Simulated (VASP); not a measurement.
# MnSe (Fm-3m) in VASP: a series of runs

MnSe is run at these levels: PBEsol+U; tasks: single point.

Program: VASP 6.6.1. These are calculated values, not measurements. Logs are shortened: lines on timing, memory, paths and dates and some standing lists are left out, and cuts for length are marked.

## 1. The cell of the first run

The structure is cubic, space group Fm-3m (No. 225). Conventional cell: a = 5.366 Å, b = 5.366 Å, c = 5.366 Å, α = 90.00°, β = 90.00°, γ = 90.00°. Within 3.5 Å of Mn (site symmetry m-3m) lie 6 Se at 2.68 Å. Within 3.5 Å of Se (site symmetry m-3m) lie 6 Mn at 2.68 Å.

## 2. Single point, PBEsol+U, collinear spin, ferromagnetic start

Contents of INCAR:

```
SYSTEM = MnSe
PREC = Accurate ; ENCUT = 500
EDIFF = 1E-6 ; ISMEAR = -1
SIGMA = 0.1 ; LREAL = .False.
LASPH = .True. ; NELM = 200
ALGO = Normal ; ISIF = 2
LWAVE = .False. ; LCHARG = .True.
ISPIN = 2 ; MAGMOM = 2.8 0
LORBIT = 11 ; LMAXMIX = 4
LDAU = .True. ; LDAUTYPE = 2
LDAUL = 2 -1 ; LDAUU = 4.5 0
LDAUJ = 0 0 ; LDAUPRINT = 1
GGA = PS ; LELF = .True.
LVHAR = .True. ; NBANDS = 20
GGA_COMPAT = .False.
```

Contents of KPOINTS:

```
regular mesh
0
Gamma
  9 9 9
  0 0 0
```

Contents of POSCAR:

```
MnSe
1.0
    0.0000000000      2.6832387369      2.6832387369
    2.6832387369      0.0000000000      2.6832387369
    2.6832387369      2.6832387369      0.0000000000
Mn Se
1 1
Direct
    0.0000000000      0.0000000000      0.0000000000
    0.5000000000      0.5000000000      0.5000000000
```

Potentials or basis: VASP PAW PBE potentials, release 64 (Mn_pv, Se).

The run is started by

```
$ cat potpaw_PBE.64/Mn_pv/POTCAR potpaw_PBE.64/Se/POTCAR > POTCAR
$ mpirun -np 1 vasp_std > vasp.out
```

OUTCAR:

```text
SYSTEM = MnSe
   PREC = Accurate
   ENCUT = 500
   EDIFF = 1E-6
   ISMEAR = -1
   LREAL = .False.
   LASPH = .True.
   NELM = 200
   ISIF = 2
   ISPIN = 2
   LORBIT = 11
   GGA = PS

 ion  position               nearest neighbor table
   1  0.000  0.000  0.000-   2 2.68   2 2.68   2 2.68   2 2.68   2 2.68   2 2.68
   2  0.500  0.500  0.500-   1 2.68   1 2.68   1 2.68   1 2.68   1 2.68   1 2.68

  LATTYP: Found a face centered cubic cell.
 ALAT       =     5.3664774738

  Lattice vectors:

 A1 = (   0.0000000000,   2.6832387369,   2.6832387369)
 A2 = (   2.6832387369,   0.0000000000,   2.6832387369)
 A3 = (   2.6832387369,   2.6832387369,   0.0000000000)

Analysis of symmetry for initial positions (statically):
=====================================================================
 Subroutine PRICEL returns:
 Original cell was already a primitive cell.

 Routine SETGRP: Setting up the symmetry group for a
 face centered cubic supercell.

 Subroutine GETGRP returns: Found 48 space group operations
 (whereof 48 operations were pure point group operations)
 out of a pool of 48 trial point group operations.

The static configuration has the point symmetry O_h .

Analysis of symmetry for dynamics (positions and initial velocities):
=====================================================================
 Subroutine PRICEL returns:
 Original cell was already a primitive cell.

 Routine SETGRP: Setting up the symmetry group for a
 face centered cubic supercell.

 Subroutine GETGRP returns: Found 48 space group operations
 (whereof 48 operations were pure point group operations)
 out of a pool of 48 trial point group operations.

The dynamic configuration has the point symmetry O_h .

Analysis of structural, dynamic, and magnetic symmetry:
=====================================================================
 Subroutine PRICEL returns:
 Original cell was already a primitive cell.

 Routine SETGRP: Setting up the symmetry group for a
 face centered cubic supercell.

 Subroutine GETGRP returns: Found 48 space group operations
 (whereof 48 operations were pure point group operations)
 out of a pool of 48 trial point group operations.

The overall configuration has the point symmetry O_h .

 Subroutine INISYM returns: Found 48 space group operations
 (whereof 48 operations are pure point group operations),
 and found     1 'primitive' translations

----------------------------------------------------------------------------------------

                                     Primitive cell

  volume of cell :      38.6374

  direct lattice vectors                    reciprocal lattice vectors
     0.000000000  2.683238737  2.683238737    -0.186341973  0.186341973  0.186341973
     2.683238737  0.000000000  2.683238737     0.186341973 -0.186341973  0.186341973
     2.683238737  2.683238737  0.000000000     0.186341973  0.186341973 -0.186341973

  length of vectors
     3.794672613  3.794672613  3.794672613     0.322753765  0.322753765  0.322753765

  position of ions in fractional coordinates (direct lattice)
     0.000000000  0.000000000  0.000000000
     0.500000000  0.500000000  0.500000000

  ion indices of the primitive-cell ions
   primitive index   ion index
                 1           1
                 2           2

----------------------------------------------------------------------------------------

 KPOINTS: regular mesh

Automatic generation of k-mesh.
 Grid dimensions read from file:
 generate k-points for:    9    9    9

 Generating k-lattice:

  Cartesian coordinates                     Fractional coordinates (reciprocal lattice)
    -0.020704664  0.020704664  0.020704664     0.111111111  0.000000000  0.000000000
     0.020704664 -0.020704664  0.020704664     0.000000000  0.111111111  0.000000000
     0.020704664  0.020704664 -0.020704664     0.000000000  0.000000000  0.111111111

  Length of vectors
     0.035861529  0.035861529  0.035861529

  Shift w.r.t. Gamma in fractional coordinates (k-lattice)
     0.000000000  0.000000000  0.000000000

 Subroutine IBZKPT returns following result:
 ===========================================

 Found     35 irreducible k-points:

 Following reciprocal coordinates:
            Coordinates               Weight
  0.000000  0.000000  0.000000      1.000000
  0.111111  0.000000  0.000000      8.000000
  0.222222  0.000000  0.000000      8.000000
  0.333333  0.000000  0.000000      8.000000
  0.444444  0.000000  0.000000      8.000000
  0.111111  0.111111  0.000000      6.000000
[... 16 lines left out ...]
 -0.333333  0.333333  0.000000     12.000000
  0.444444  0.444444  0.000000      6.000000
 [... further k-points ...]
   k-points           NKPTS =     35   k-points in BZ     NKDIM =     35   number of bands    NBANDS=     20
   number of dos      NEDOS =    301   number of ions     NIONS =      2
   total plane-waves  NPLWV =  21952
   dimension x,y,z NGX =    28 NGY =   28 NGZ =   28
   dimension x,y,z NGXF=    56 NGYF=   56 NGZF=   56
   ions per type =               1   1
   NGX,Y,Z   is equivalent  to a cutoff of  12.27, 12.27, 12.27 a.u.
   NGXF,Y,Z  is equivalent  to a cutoff of  24.53, 24.53, 24.53 a.u.
 SYSTEM =  MnSe
   PREC   = accura    normal or accurate (medium, high low for compatibility)
   ISTART =      0    job   : 0-new  1-cont  2-samecut
   ICHARG =      2    charge: 1-file 2-atom 10-const
   ISPIN  =      2    spin polarized calculation?
   LNONCOLLINEAR =      F non collinear calculations
   LSORBIT =      F    spin-orbit coupling
   LASPH  =      T    aspherical Exc in radial PAW
   ENCUT  =  500.0 eV  36.75 Ry    6.06 a.u.   6.92  6.92  6.92*2*pi/ulx,y,z
   NELM   =    200;   NELMIN=  2; NELMDL= -5     # of ELM steps
   EDIFF  = 0.1E-05   stopping-criterion for ELM
   LREAL  =      F    real-space projection
   EDIFFG = 0.1E-04   stopping-criterion for IOM
   NSW    =      0    number of steps for IOM
   IBRION =     -1    ionic relax: 0-MD 1-quasi-New 2-CG
   NFREE  =      0    steps in history (QN), initial steepest desc. (CG)
   ISIF   =      2    stress and relaxation
   ISYM   =      2    0-nonsym 1-usesym 2-fastsym
   POTIM  = 0.5000    time-step for ionic-motion
   TEBEG  =    0.0;   TEEND  =   0.0 temperature during run
   PSTRESS=    0.0 pullay stress
   NELECT =      19.0000    total number of electrons
   NUPDOWN=      -1.0000    fix difference up-down
   EMIN   =  10.00;   EMAX   =-10.00  energy-range for DOS
   EFERMI =   0.00;   METHOD = LEGACY
   ISMEAR =    -1;   SIGMA  =   0.10  broadening in eV -4-tet -1-fermi 0-gaus
   EFERMI_NEDOS =   21; number of points for ismear=-14 and -15
   IALGO  =     38    algorithm
   IMIX   =      4    mixing-type and parameters
     AMIX     =   0.40;   BMIX     =  1.00
     AMIX_MAG =   1.60;   BMIX_MAG =  1.00
  volume/ion in A,a.u.               =      19.32       130.37
  Fermi-wavevector in a.u.,A,eV,Ry     =   1.292181  2.441868 22.718083  1.669732
  Thomas-Fermi vector in A             =   2.423905
   LORBIT       =     11    0 simple, 1 ext, 2 COOP (PROOUT), +10 PAW based schemes
 LDA+U is selected, type is set to LDAUTYPE =  2
   angular momentum for each species LDAUL =     2   -1
   U (eV)           for each species LDAUU =   4.5  0.0
   J (eV)           for each species LDAUJ =   0.0  0.0
   GGA     = PS    functional components
   LHFCALC =     F    Hartree Fock is set to
   AEXX    =    0.0000 exact exchange contribution
   IVDW    =     0    specifies the selected vdW correction
   LEPSILON=     F    determine dielectric tensor
   LRPA    =     F    only Hartree local field effects (RPA)
 spin polarized calculation
  energy-cutoff  :      500.00
  volume of cell :       38.64
 maximum number of plane-waves:      1002
   NGX = 13   NGY = 13   NGZ = 13

atom =   1  type =  1  l = 2

 onsite density matrix

spin component  1

  0.9336  0.0000  0.0000  0.0000 -0.0000
  0.0000  0.9336 -0.0000  0.0000  0.0000
  0.0000 -0.0000  0.9540  0.0000 -0.0000
  0.0000  0.0000  0.0000  0.9336  0.0000
 -0.0000  0.0000 -0.0000  0.0000  0.9540

spin component  2

  0.0153 -0.0000 -0.0000  0.0000  0.0000
 -0.0000  0.0153  0.0000  0.0000 -0.0000
 -0.0000  0.0000  0.0775  0.0000  0.0000
  0.0000  0.0000  0.0000  0.0153  0.0000
  0.0000 -0.0000  0.0000  0.0000  0.0775

 occupancies and eigenvectors

  o =  0.0153  v =  0.0000  0.0000  0.0000  0.0000  0.0000  1.0000  0.0003  0.0000 -0.0010 -0.0000      0.0000  0.0000  0.0000  0.0000  0.0000  0.0000  0.0000  0.0000  0.0000  0.0000
  o =  0.0153  v =  0.0000  0.0000  0.0000  0.0000  0.0000 -0.0003  1.0000 -0.0000 -0.0008  0.0000      0.0000  0.0000  0.0000  0.0000  0.0000  0.0000  0.0000  0.0000  0.0000  0.0000
  o =  0.0153  v =  0.0000  0.0000  0.0000  0.0000  0.0000 -0.0010 -0.0008  0.0000 -1.0000  0.0000      0.0000  0.0000  0.0000  0.0000  0.0000  0.0000  0.0000  0.0000  0.0000  0.0000
  o =  0.0775  v =  0.0000  0.0000  0.0000  0.0000  0.0000 -0.0000  0.0000  0.0016 -0.0000 -1.0000      0.0000  0.0000  0.0000  0.0000  0.0000  0.0000  0.0000  0.0000  0.0000  0.0000
  o =  0.0775  v =  0.0000  0.0000  0.0000  0.0000  0.0000  0.0000 -0.0000 -1.0000 -0.0000 -0.0016      0.0000  0.0000  0.0000  0.0000  0.0000  0.0000  0.0000  0.0000  0.0000  0.0000
  o =  0.9336  v =  0.0000  1.0000 -0.0000  0.0097  0.0000  0.0000  0.0000  0.0000  0.0000  0.0000      0.0000  0.0000  0.0000  0.0000  0.0000  0.0000  0.0000  0.0000  0.0000  0.0000
  o =  0.9336  v =  0.0000  0.0097  0.0000 -1.0000  0.0000  0.0000  0.0000  0.0000  0.0000  0.0000      0.0000  0.0000  0.0000  0.0000  0.0000  0.0000  0.0000  0.0000  0.0000  0.0000
  o =  0.9336  v =  1.0000  0.0000  0.0000  0.0000  0.0000  0.0000  0.0000  0.0000  0.0000  0.0000      0.0000  0.0000  0.0000  0.0000  0.0000  0.0000  0.0000  0.0000  0.0000  0.0000
  o =  0.9540  v =  0.0000 -0.0000 -0.9997 -0.0000 -0.0253  0.0000  0.0000  0.0000  0.0000  0.0000      0.0000  0.0000  0.0000  0.0000  0.0000  0.0000  0.0000  0.0000  0.0000  0.0000
  o =  0.9540  v =  0.0000  0.0000  0.0253 -0.0000 -0.9997  0.0000  0.0000  0.0000  0.0000  0.0000      0.0000  0.0000  0.0000  0.0000  0.0000  0.0000  0.0000  0.0000  0.0000  0.0000

 number of electron      19.0000016 magnetization       4.9957023

 Free energy of the ion-electron system (eV)
  ---------------------------------------------------
  ext. energy  EPLUGINS =         0.00000000
  ---------------------------------------------------
  free energy    TOTEN  =       -12.68032650 eV

  energy without entropy =      -12.67758764  energy(sigma->0) =      -12.67895707

 E-fermi :   6.1772     XC(G=0): -10.6762

 val. band max:        5.8774809458   @ k =  -0.3333   0.1111   0.0000
 cond. band min:       6.3090367200   @ k =   0.4444   0.4444   0.0000
 fundamental gap:      0.4315557742
 Fermi energy:         6.1771586051

 spin component 1

 k-point     1 :       0.0000    0.0000    0.0000
  band No.  band energies     occupation
      1     -44.9716      1.00000
      2     -44.9716      1.00000
      3     -44.9716      1.00000
      4      -8.6096      1.00000
      5       0.4572      1.00000
      6       0.4572      1.00000
[... 12 lines left out ...]
     19      16.6364      0.00000
     20      16.6364      0.00000
[... 507 lines left out ...]
 k-point    24 :       0.4444    0.4444    0.0000
  band No.  band energies     occupation
      1     -44.9764      1.00000
      2     -44.9737      1.00000
      3     -44.9736      1.00000
      4      -7.2683      1.00000
      5      -0.0487      1.00000
      6       0.1809      1.00000
[... 12 lines left out ...]
     19      21.6028      0.00000
     20      21.6028      0.00000

 [... further k-points ...]

 spin component 2

 k-point     1 :       0.0000    0.0000    0.0000
  band No.  band energies     occupation
      1     -40.1443      1.00000
      2     -40.1443      1.00000
      3     -40.1443      1.00000
      4      -8.3501      1.00000
      5       4.9123      1.00000
      6       4.9123      1.00000
[... 12 lines left out ...]
     19      18.2360      0.00000
     20      18.2360      0.00000
[... 507 lines left out ...]
 k-point    24 :       0.4444    0.4444    0.0000
  band No.  band energies     occupation
      1     -40.1511      1.00000
      2     -40.1472      1.00000
      3     -40.1472      1.00000
      4      -6.9262      1.00000
      5       0.5876      1.00000
      6       3.1517      1.00000
[... 12 lines left out ...]
     19      21.9383      0.00000
     20      21.9383      0.00000

 [... further k-points ...]
[... 5 lines left out ...]
  --------------------------------------------------------------------------------------
  -------------------------------------------------------------------------------------
  Total        1.1521200      1.1521200      1.1521200     -0.0000000     -0.0000000     -0.0000000
  in kB       47.7749639     47.7749639     47.7749639     -0.0000000     -0.0000000     -0.0000000
  external PRESSURE =      47.7749639 kB  Pullay stress =       0.0000000 kB

 VOLUME and BASIS-vectors are now :
 -----------------------------------------------------------------------------
  energy-cutoff  :      500.00
  volume of cell :       38.64
      direct lattice vectors                 reciprocal lattice vectors
     0.000000000  2.683238737  2.683238737    -0.186341973  0.186341973  0.186341973
     2.683238737  0.000000000  2.683238737     0.186341973 -0.186341973  0.186341973
     2.683238737  2.683238737  0.000000000     0.186341973  0.186341973 -0.186341973

 POSITION                                       TOTAL-FORCE (eV/Angst)
 -----------------------------------------------------------------------------------
      0.00000      0.00000      0.00000        -0.000000     -0.000000     -0.000000
      2.68324      2.68324      2.68324         0.000000      0.000000      0.000000
 -----------------------------------------------------------------------------------
    total drift:                               -0.000000      0.000000      0.000000

  FREE ENERGIE OF THE ION-ELECTRON SYSTEM (eV)
  ---------------------------------------------------
  free  energy   TOTEN  =       -12.6803264979 eV

  energy  without entropy=      -12.6775876361  energy(sigma->0) =      -12.67895707

 total charge

# of ion       s       p       d       tot
------------------------------------------
    1        0.235   6.182   4.892  11.309
    2        1.442   2.475   0.027   3.943
--------------------------------------------------
tot          1.677   8.657   4.919  15.252

 magnetization (x)

# of ion       s       p       d       tot
------------------------------------------
    1        0.052   0.043   4.498   4.594
    2        0.019   0.046   0.014   0.079
--------------------------------------------------
tot          0.071   0.089   4.512   4.672
```

Wall time 40 s (1 thread of Intel Xeon 8481C, shared host); peak memory 0.2 GiB.

Results:

```yaml
Free_energy: -12.6803 eV
Pressure: 4.8 GPa
Band_gap_on_the_k_mesh: 0.43 eV (least direct gap 2.32 eV)
Net_moment: 5.00 μB per cell
Site_moments: Mn +4.59; Se +0.08 μB
Valence_electrons_inside_the_program's_atomic_spheres: Mn 11.31; Se 3.94
```

Levels at points of the mesh, in eV from the valence-band top:
Spin up:
```tsv
k point	band 9	band 10	band 11	band 12	band 13	band 14	band 15	band 16
(0.00, 0.00, 0.00)	-5.39	-1.17	-1.17	-1.17	1.42	8.09	8.09	8.09
```
Spin down:
| k point | band 4 | band 5 | band 6 | band 7 | band 8 | band 9 | band 10 | band 11 |
| --- | --- | --- | --- | --- | --- | --- | --- | --- |
| (0.00, 0.00, 0.00) | -14.23 | -0.97 | -0.97 | -0.97 | 1.91 | 1.91 | 1.91 | 1.96 |

Eigenvalues of the final occupation matrices:
```
    site  spin  trace               eigenvalues
site 1 d     1   4.71  0.93 0.93 0.93 0.95 0.95
site 1 d     2   0.20  0.02 0.02 0.02 0.08 0.08
```

Caveat: the cell stands under pressure; the PAW data sets were made with another functional, which shifts forces and pressure a little; an odd mesh through Γ misses points on the zone boundary, where band edges can lie; a cell with one magnetic atom can't hold antiferromagnetic order, which such compounds often take.

(Part 1 of 2 ends here.)

The gap in the log of VASP goes by the Fermi energy; the results here count the filled bands.